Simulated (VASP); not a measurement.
TiP, 4 atoms in the cell. The typed cell holds 4 atoms: a = 4.234 Å, b = 4.234 Å, c = 4.871 Å, α = 90.00°, β = 90.00°, γ = 120.00°. The cell comes from a database or a generator and needn't be the stable form of this composition. The cell isn't the ideal one: atoms moved at random, drawn with an rms of 0.05 Å.

- Program: VASP 6.6.1
- Task: single point
- Functional: PBE
- Potentials or basis: VASP PAW PBE potentials, release 64 (Ti_sv, P)
- Cutoff: 520 eV
- k mesh: 7 × 7 × 6
- Occupations: fermi-dirac, width 0.05 eV
- Spin: no spin polarisation
- Further INCAR settings: ALGO = Normal; EDIFF = 1e-07; NBANDS = 25

Potentials or basis: VASP PAW PBE potentials, release 64 (Ti_sv, P).

The run is started by

```console
$ cat potpaw_PBE.64/Ti_sv/POTCAR potpaw_PBE.64/P/POTCAR > POTCAR
$ mpirun -np 1 vasp_std > vasp.out
```

Hardware: 1 thread of AMD EPYC 9R45 96-Core Processor (Zen 5), with other jobs on the host.

Problem. Estimate the wall time of this run.

Solution. Wall time 2.2 min on 1 thread of AMD EPYC 9R45 96-Core Processor (Zen 5) (shared host), peak memory 0.32 GiB. Counts: scf iterations 17, k points 148.
